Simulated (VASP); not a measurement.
# Ga16CuAs16 (a cell with a defect) in VASP: single point with PBE

Aim: the single point of Ga16CuAs16 (a cell with a defect) with PBE.

Program: VASP 6.6.1. These are calculated values, not measurements. Logs are shortened: lines on timing, memory, paths and dates and some standing lists are left out, and cuts for length are marked.

## 1. The cell of the first run

The cell holds a defect, 33 atoms: a = 9.812 Å, b = 9.812 Å, c = 9.812 Å, α = 109.47°, β = 109.47°, γ = 109.47°.

## 2. Single point, PBE

Contents of INCAR:

```
SYSTEM = Ga16CuAs16
PREC = Accurate
ENCUT = 520
EDIFF = 1E-6
ISMEAR = -1
SIGMA = 0.01
LREAL = Auto
LASPH = .TRUE.
NELM = 120
ALGO = Normal
ISIF = 2
LWAVE = .FALSE.
LCHARG = .FALSE.
GGA = PE
NELECT = 298.0
NBANDS = 172
GGA_COMPAT = .FALSE.
```

Contents of KPOINTS:

```
Automatic mesh
0
Gamma
  1 1 1
  0.25 0.25 0.25
```

Contents of POSCAR:

```
Ga16CuAs16
1.0
   -5.6649742000      5.6649742000     -5.6649742000
    5.6649742000      5.6649742000      5.6649742000
    5.6649742000     -5.6649742000     -5.6649742000
Ga As Cu
16 16 1
Direct
   -0.0006707003     -0.0007320422     -0.0014954172
   -0.0100454120      0.2371159960      0.7366854380
   -0.0000958522      0.4995556732      0.4987911507
    0.0093235200      0.7467781583      0.2463607866
    0.2521848202     -0.0005365426      0.7459273160
    0.2468855904      0.2469464909      0.4936477910
    0.2406665859      0.4931604102      0.2460720827
    0.2482225780      0.7512845337     -0.0052152047
    0.4996060706      0.0024958631      0.4972929091
    0.4996254881      0.2494856022      0.2463725254
    0.4995969796      0.4931926257     -0.0127941448
    0.4996351087      0.7468851314      0.7558272728
    0.7510193956      0.0026787412      0.2461812624
    0.7470362354      0.2468943283     -0.0066556349
    0.7523415552      0.4996686481      0.7463865414
    0.7585777708      0.7521069558      0.5050263071
    0.0045106119     -0.0000862316      0.7509788835
    0.0000853490      0.2500260284      0.4962607773
   -0.0052881088      0.4950012835      0.2460727006
   -0.0008512837      0.7495514278     -0.0042111401
    0.2497615082      0.0000927630      0.4966241506
    0.2493148159      0.2478504668      0.2460529299
    0.2396830863      0.4948994296     -0.0138876184
    0.2491105785      0.7495625488      0.7457072797
    0.4996257529     -0.0009358383      0.2461072991
    0.4996111898      0.2480046599     -0.0038313502
    0.4996116311      0.4952001370      0.7413341794
    0.4995919487      0.7547712221      0.5059233986
    0.7501353669      0.0000849960     -0.0037768928
    0.7494706684      0.2499317649      0.7464625346
    0.7499240685      0.4981516950      0.4963676622
    0.7595731857      0.7548196777      0.2460019147
    0.4996677655      0.6619997493      0.2454471019
```

Potentials or basis: VASP PAW PBE potentials, release 64 (Ga_d, As, Cu).

On the command line:

```
$ cat potpaw_PBE.64/Ga_d/POTCAR potpaw_PBE.64/As/POTCAR potpaw_PBE.64/Cu/POTCAR > POTCAR
$ mpirun -np 1 vasp_std > vasp.out
```

OUTCAR:

```text
SYSTEM = Ga16CuAs16
   PREC = Accurate
   ENCUT = 520
   EDIFF = 1E-6
   ISMEAR = -1
   LREAL = Auto
   LASPH = .TRUE.
   NELM = 120
   ISIF = 2
   GGA = PE
   NELECT = 298.0

 ion  position               nearest neighbor table
   1  0.999  0.999  0.999-  22 2.44  29 2.44  20 2.44  17 2.45
   2  0.990  0.237  0.737-  17 2.43  30 2.44  18 2.44  23 2.48
   3  1.000  0.500  0.499-  31 2.44  24 2.44  18 2.44  19 2.45
   4  0.009  0.747  0.246-  19 2.43  21 2.44  20 2.44  32 2.48
   5  0.252  0.999  0.746-  21 2.44  26 2.44  24 2.44  17 2.45
   6  0.247  0.247  0.494-  18 2.44  22 2.44  21 2.44  27 2.45
   7  0.241  0.493  0.246-  19 2.42  22 2.44  33 2.53  28 2.55  23 2.55
   8  0.248  0.751  0.995-  24 2.44  20 2.44  25 2.45  23 2.46
   9  0.500  0.002  0.497-  21 2.44  30 2.44  25 2.45  28 2.46
  10  0.500  0.249  0.246-  31 2.45  22 2.45  26 2.45  25 2.46
  11  0.500  0.493  0.987-  27 2.42  26 2.44  33 2.52  23 2.55  32 2.55
  12  0.500  0.747  0.756-  27 2.43  29 2.44  24 2.44  28 2.48
  13  0.751  0.003  0.246-  29 2.44  18 2.44  25 2.45  32 2.46
  14  0.747  0.247  0.993-  30 2.44  26 2.44  29 2.44  19 2.45
  15  0.752  0.500  0.746-  20 2.44  31 2.44  30 2.44  27 2.45
  16  0.759  0.752  0.505-  17 2.42  31 2.44  33 2.53  28 2.55  32 2.55
  17  0.005  1.000  0.751-  16 2.42   2 2.43   1 2.45   5 2.45
  18  0.000  0.250  0.496-   2 2.44   6 2.44   3 2.44  13 2.44
  19  0.995  0.495  0.246-   7 2.42   4 2.43   3 2.45  14 2.45
  20  0.999  0.750  0.996-   4 2.44  15 2.44   1 2.44   8 2.44
  21  0.250  0.000  0.497-   4 2.44   5 2.44   6 2.44   9 2.44
  22  0.249  0.248  0.246-   7 2.44   1 2.44   6 2.44  10 2.45
  23  0.240  0.495  0.986-  33 2.40   8 2.46   2 2.48  11 2.55   7 2.55
  24  0.249  0.750  0.746-  12 2.44   3 2.44   8 2.44   5 2.44
  25  0.500  0.999  0.246-   9 2.45  13 2.45   8 2.45  10 2.46
  26  0.500  0.248  0.996-  11 2.44   5 2.44  14 2.44  10 2.45
  27  0.500  0.495  0.741-  11 2.42  12 2.43   6 2.45  15 2.45
  28  0.500  0.755  0.506-  33 2.41   9 2.46  12 2.48   7 2.55  16 2.55
  29  0.750  0.000  0.996-  12 2.44   1 2.44  13 2.44  14 2.44
  30  0.749  0.250  0.746-   2 2.44  14 2.44  15 2.44   9 2.44
  31  0.750  0.498  0.496-  16 2.44   3 2.44  15 2.44  10 2.45
  32  0.760  0.755  0.246-  33 2.40  13 2.46   4 2.48  11 2.55  16 2.55
  33  0.500  0.662  0.245-  32 2.40  23 2.40  28 2.41  11 2.52  16 2.53   7 2.53

  LATTYP: Found a body centered cubic cell.
 ALAT       =    11.3299484000

  Lattice vectors:

 A1 = (  -5.6649742000,   5.6649742000,  -5.6649742000)
 A2 = (   5.6649742000,   5.6649742000,   5.6649742000)
 A3 = (   5.6649742000,  -5.6649742000,  -5.6649742000)

Analysis of symmetry for initial positions (statically):
=====================================================================
 Subroutine PRICEL returns:
 Original cell was already a primitive cell.

 Routine SETGRP: Setting up the symmetry group for a
 body centered cubic supercell.

 Subroutine GETGRP returns: Found  1 space group operations
 (whereof  1 operations were pure point group operations)
 out of a pool of 48 trial point group operations.

The static configuration has the point symmetry C_1 .

Analysis of symmetry for dynamics (positions and initial velocities):
=====================================================================
 Subroutine PRICEL returns:
 Original cell was already a primitive cell.

 Routine SETGRP: Setting up the symmetry group for a
 body centered cubic supercell.

 Subroutine GETGRP returns: Found  1 space group operations
 (whereof  1 operations were pure point group operations)
 out of a pool of 48 trial point group operations.

The dynamic configuration has the point symmetry C_1 .

 Subroutine INISYM returns: Found  1 space group operations
 (whereof  1 operations are pure point group operations),
 and found     1 'primitive' translations

----------------------------------------------------------------------------------------

                                     Primitive cell

  volume of cell :     727.1999

  direct lattice vectors                    reciprocal lattice vectors
    -5.664974200  5.664974200 -5.664974200     0.000000000  0.088261655 -0.088261655
     5.664974200  5.664974200  5.664974200     0.088261655  0.088261655  0.000000000
     5.664974200 -5.664974200 -5.664974200     0.088261655  0.000000000 -0.088261655

  length of vectors
     9.812023138  9.812023138  9.812023138     0.124820830  0.124820830  0.124820830

  position of ions in fractional coordinates (direct lattice)
     0.999329300  0.999267958  0.998504583
     0.989954588  0.237115996  0.736685438
     0.999904148  0.499555673  0.498791151
     0.009323520  0.746778158  0.246360787
     0.252184820  0.999463457  0.745927316
     0.246885590  0.246946491  0.493647791
[... 25 lines left out ...]
     0.759573186  0.754819678  0.246001915
     0.499667765  0.661999749  0.245447102

  ion indices of the primitive-cell ions
   primitive index   ion index
                 1           1
                 2           2
                 3           3
                 4           4
                 5           5
                 6           6
[... 25 lines left out ...]
                32          32
                33          33

----------------------------------------------------------------------------------------

 KPOINTS: Automatic mesh

Automatic generation of k-mesh.
 Grid dimensions read from file:
 generate k-points for:    1    1    1

 Generating k-lattice:

  Cartesian coordinates                     Fractional coordinates (reciprocal lattice)
     0.000000000  0.088261655 -0.088261655     1.000000000  0.000000000  0.000000000
     0.088261655  0.088261655  0.000000000     0.000000000  1.000000000  0.000000000
     0.088261655  0.000000000 -0.088261655     0.000000000  0.000000000  1.000000000

  Length of vectors
     0.124820830  0.124820830  0.124820830

  Shift w.r.t. Gamma in fractional coordinates (k-lattice)
     0.250000000  0.250000000  0.250000000

 Subroutine IBZKPT returns following result:
 ===========================================

 Found      1 irreducible k-points:

 Following reciprocal coordinates:
            Coordinates               Weight
  0.250000  0.250000  0.250000      2.000000
   k-points           NKPTS =      1   k-points in BZ     NKDIM =      1   number of bands    NBANDS=    172
   number of dos      NEDOS =    301   number of ions     NIONS =     33
   total plane-waves  NPLWV = 512000
   dimension x,y,z NGX =    80 NGY =   80 NGZ =   80
   dimension x,y,z NGXF=   160 NGYF=  160 NGZF=  160
   ions per type =              16  16   1
   NGX,Y,Z   is equivalent  to a cutoff of  13.55, 13.55, 13.55 a.u.
   NGXF,Y,Z  is equivalent  to a cutoff of  27.11, 27.11, 27.11 a.u.
 SYSTEM =  Ga16CuAs16
   PREC   = accura    normal or accurate (medium, high low for compatibility)
   ISTART =      0    job   : 0-new  1-cont  2-samecut
   ICHARG =      2    charge: 1-file 2-atom 10-const
   ISPIN  =      1    spin polarized calculation?
   LNONCOLLINEAR =      F non collinear calculations
   LSORBIT =      F    spin-orbit coupling
   LASPH  =      T    aspherical Exc in radial PAW
   ENCUT  =  520.0 eV  38.22 Ry    6.18 a.u.  18.24 18.24 18.24*2*pi/ulx,y,z
   NELM   =    120;   NELMIN=  2; NELMDL= -5     # of ELM steps
   EDIFF  = 0.1E-05   stopping-criterion for ELM
   LREAL  =      T    real-space projection
   EDIFFG = 0.1E-04   stopping-criterion for IOM
   NSW    =      0    number of steps for IOM
   IBRION =     -1    ionic relax: 0-MD 1-quasi-New 2-CG
   NFREE  =      0    steps in history (QN), initial steepest desc. (CG)
   ISIF   =      2    stress and relaxation
   ISYM   =      2    0-nonsym 1-usesym 2-fastsym
   POTIM  = 0.5000    time-step for ionic-motion
   TEBEG  =    0.0;   TEEND  =   0.0 temperature during run
   PSTRESS=    0.0 pullay stress
   NELECT =     298.0000    total number of electrons
   NUPDOWN=      -1.0000    fix difference up-down
   EMIN   =  10.00;   EMAX   =-10.00  energy-range for DOS
   EFERMI =   0.00;   METHOD = LEGACY
   ISMEAR =    -1;   SIGMA  =   0.01  broadening in eV -4-tet -1-fermi 0-gaus
   EFERMI_NEDOS =   21; number of points for ismear=-14 and -15
   IALGO  =     38    algorithm
   IMIX   =      4    mixing-type and parameters
     AMIX     =   0.40;   BMIX     =  1.00
     AMIX_MAG =   1.60;   BMIX_MAG =  1.00
  volume/ion in A,a.u.               =      22.04       148.71
  Fermi-wavevector in a.u.,A,eV,Ry     =   1.215987  2.297883 20.117911  1.478625
  Thomas-Fermi vector in A             =   2.351356
   LORBIT       =      0    0 simple, 1 ext, 2 COOP (PROOUT), +10 PAW based schemes
   GGA     = PE    functional components
   LHFCALC =     F    Hartree Fock is set to
   AEXX    =    0.0000 exact exchange contribution
   IVDW    =     0    specifies the selected vdW correction
   LEPSILON=     F    determine dielectric tensor
   LRPA    =     F    only Hartree local field effects (RPA)
 non-spin polarized calculation
  energy-cutoff  :      520.00
  volume of cell :      727.20
 maximum number of plane-waves:     19608
 NGX is ok and might be reduce to    72
   NGX = 37   NGY = 37   NGZ = 37

 number of electron     298.0000008 magnetization

 Free energy of the ion-electron system (eV)
  ---------------------------------------------------
  ext. energy  EPLUGINS =         0.00000000
  ---------------------------------------------------
  free energy    TOTEN  =      -136.05090054 eV

  energy without entropy =     -136.05090054  energy(sigma->0) =     -136.05090054

 E-fermi :   3.9431     XC(G=0):  -9.6354

 val. band max:        3.6320768475   @ k =   0.2500   0.2500   0.2500
 cond. band min:       5.1872977633   @ k =   0.2500   0.2500   0.2500
 fundamental gap:      1.5552209158
 Fermi energy:         3.9430625746

 k-point     1 :       0.2500    0.2500    0.2500
  band No.  band energies     occupation
      1     -10.8907      2.00000
      2     -10.8896      2.00000
      3     -10.8866      2.00000
      4     -10.8769      2.00000
      5     -10.8764      2.00000
      6     -10.8735      2.00000
[... 153 lines left out ...]
    160       6.2401      0.00000
    161       6.2814      0.00000
 [bands above 161 left out]

------------------------ aborting loop because EDIFF is reached ----------------------------------------

  FORCE on cell =-STRESS in cart. coord.  units (eV):
  Direction    XX          YY          ZZ          XY          YZ          ZX
  --------------------------------------------------------------------------------------
  -------------------------------------------------------------------------------------
  Total       11.4208989     11.3810660     11.3886738     -0.1727091     -0.1628226     -0.1701562
  in kB       25.1626902     25.0749297     25.0916912     -0.3805151     -0.3587332     -0.3748906
  external PRESSURE =      25.1097704 kB  Pullay stress =       0.0000000 kB

 VOLUME and BASIS-vectors are now :
 -----------------------------------------------------------------------------
  energy-cutoff  :      520.00
  volume of cell :      727.20
      direct lattice vectors                 reciprocal lattice vectors
    -5.664974200  5.664974200 -5.664974200     0.000000000  0.088261655 -0.088261655
     5.664974200  5.664974200  5.664974200     0.088261655  0.088261655  0.000000000
     5.664974200 -5.664974200 -5.664974200     0.088261655  0.000000000 -0.088261655

 POSITION                                       TOTAL-FORCE (eV/Angst)
 -----------------------------------------------------------------------------------
      5.65616      5.66550     -5.65685        -0.002764     -0.000841     -0.000020
     -0.09151      2.77802     -8.43812        -0.000078      0.005696      0.004459
     -0.00882      5.66876     -5.66010        -0.002573      0.000580     -0.000937
      5.57329      2.88767      2.78203         0.000718      0.005007      0.005185
      8.45897      2.86490      0.00766         0.005736     -0.009170     -0.001852
      2.79685      0.00104     -2.79616         0.007148      0.001191     -0.011493
[... 25 lines left out ...]
      1.36667      7.18540     -1.42052        -0.002002      0.016402     -0.020212
      2.31006      5.19037     -0.47084         0.038496     -0.012773     -0.012195
 -----------------------------------------------------------------------------------
    total drift:                               -0.078126      0.034795      0.050846

  FREE ENERGIE OF THE ION-ELECTRON SYSTEM (eV)
  ---------------------------------------------------
  free  energy   TOTEN  =      -136.0509005375 eV

  energy  without entropy=     -136.0509005375  energy(sigma->0) =     -136.05090054
```

Wall time 14 min (1 thread of Intel Xeon 8259CL, shared host); peak memory 1 GiB.

What came out:

```
Free energy   : -136.0509 eV
Largest force : 0.042 eV/Å
```

Forces on the atoms (eV/Å):
```
Ga  -0.003 -0.001  0.000
Ga   0.000  0.006  0.004
Ga  -0.003  0.001 -0.001
Ga   0.001  0.005  0.005
Ga   0.006 -0.009 -0.002
Ga   0.007  0.001 -0.011
Ga   0.010 -0.006  0.003
Ga   0.007  0.001 -0.007
Ga   0.000 -0.001 -0.002
Ga   0.002  0.005  0.005
Ga  -0.031  0.008  0.007
Ga   0.000  0.005  0.006
Ga   0.007 -0.007  0.000
Ga   0.005 -0.001 -0.009
Ga   0.007 -0.012  0.000
Ga   0.009  0.004 -0.005
As   0.002  0.006 -0.010
As  -0.003 -0.001  0.005
As   0.001 -0.008  0.004
As   0.000  0.005 -0.001
As  -0.001  0.006  0.008
As  -0.011  0.006 -0.006
As  -0.001 -0.019  0.016
As   0.002  0.008  0.006
As  -0.012  0.001  0.002
As  -0.014  0.000 -0.002
As  -0.007  0.000  0.001
As  -0.001 -0.009 -0.009
As   0.000  0.005  0.009
As  -0.001  0.005  0.009
As  -0.013 -0.006  0.006
As  -0.002  0.016 -0.020
Cu   0.038 -0.013 -0.012
```

Levels at points of the mesh, in eV from the Fermi level:
| k point | band 147 | band 148 | band 149 | band 150 | band 151 | band 152 |
| --- | --- | --- | --- | --- | --- | --- |
| (0.25, 0.25, 0.25) | -0.50 | -0.31 | -0.31 | 1.24 | 1.54 | 1.54 |

Caveat: the k points lie up to 0.78 Å⁻¹ apart; the cell carries a net charge on a neutralising background, which shifts energy and pressure; the cell is charged against a uniform background, so pressure and absolute levels hang on convention.
